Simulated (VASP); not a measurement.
Set up this calculation in VASP 6.6.1, as the native input.

| Item | Value |
| --- | --- |
| Task | md scan |
| Functional | PBEsol |
| Potentials or basis | VASP PAW PBE potentials, release 64 (Na_pv, H) |
| Cutoff | 300 eV |
| k mesh | 8 × 8 × 8 |
| Occupations | gaussian, width 0.03 eV |
| Spin | no spin polarisation |
| Mode name | optical mode at Gamma along x |
| Step ang | 0.02 |
| Start ang | -0.08 |
| Mode mass amu | 0.96566 |
| Ladder | scan |
| Ladder role | point |
| Ladder axis | ENCUT |
| Ladder value | 300 |
| Further INCAR settings | ALGO = Normal; EDIFF = 1e-07; ISYM = 0; IBRION = 0; POTIM = 1; NSW = 9 |

The structure of NaH lies in POSCAR:

```
NaH
1.0
    2.9551240000      0.0000000000      0.0000000000
    0.0000000000      2.9551240000      0.0000000000
    0.0000000000      0.0000000000      2.9551240000
Na H
1 1
Direct
   -0.0011371138      0.0000000000      0.0000000000
    0.5259345082      0.5000000000      0.5000000000

    0.0008400781   0.0000000000   0.0000000000
   -0.0191599219   0.0000000000   0.0000000000
```

The cell comes from a database or a generator and needn't be the stable form of this composition.

One way to write it, as run:

INCAR

```
SYSTEM = NaH
GGA = PS ; PREC = Accurate
ENCUT = 300 ; EDIFF = 1E-7
ALGO = Normal ; LREAL = .FALSE.
LASPH = .TRUE. ; ISMEAR = 0
SIGMA = 0.03 ; ISYM = 0
LWAVE = .FALSE. ; LCHARG = .FALSE.
IBRION = 0 ; SMASS = -2
POTIM = 1 ; NSW = 9
NELMIN = 4 ; KPAR = 2
```

KPOINTS

```
Automatic mesh
0
Gamma
  8 8 8
  0 0 0
```

Potentials or basis: VASP PAW PBE potentials, release 64 (Na_pv, H).

Command:

```sh
$ cat potpaw_PBE.64/Na_pv/POTCAR potpaw_PBE.64/H/POTCAR > POTCAR
$ mpirun -np 2 vasp_std > vasp.out
```

Run time: 39 s on 2 MPI ranks on AMD EPYC 7R43 64-Core Processor (Zen 3), with other jobs on the host, peak memory 0.13 GiB a rank.
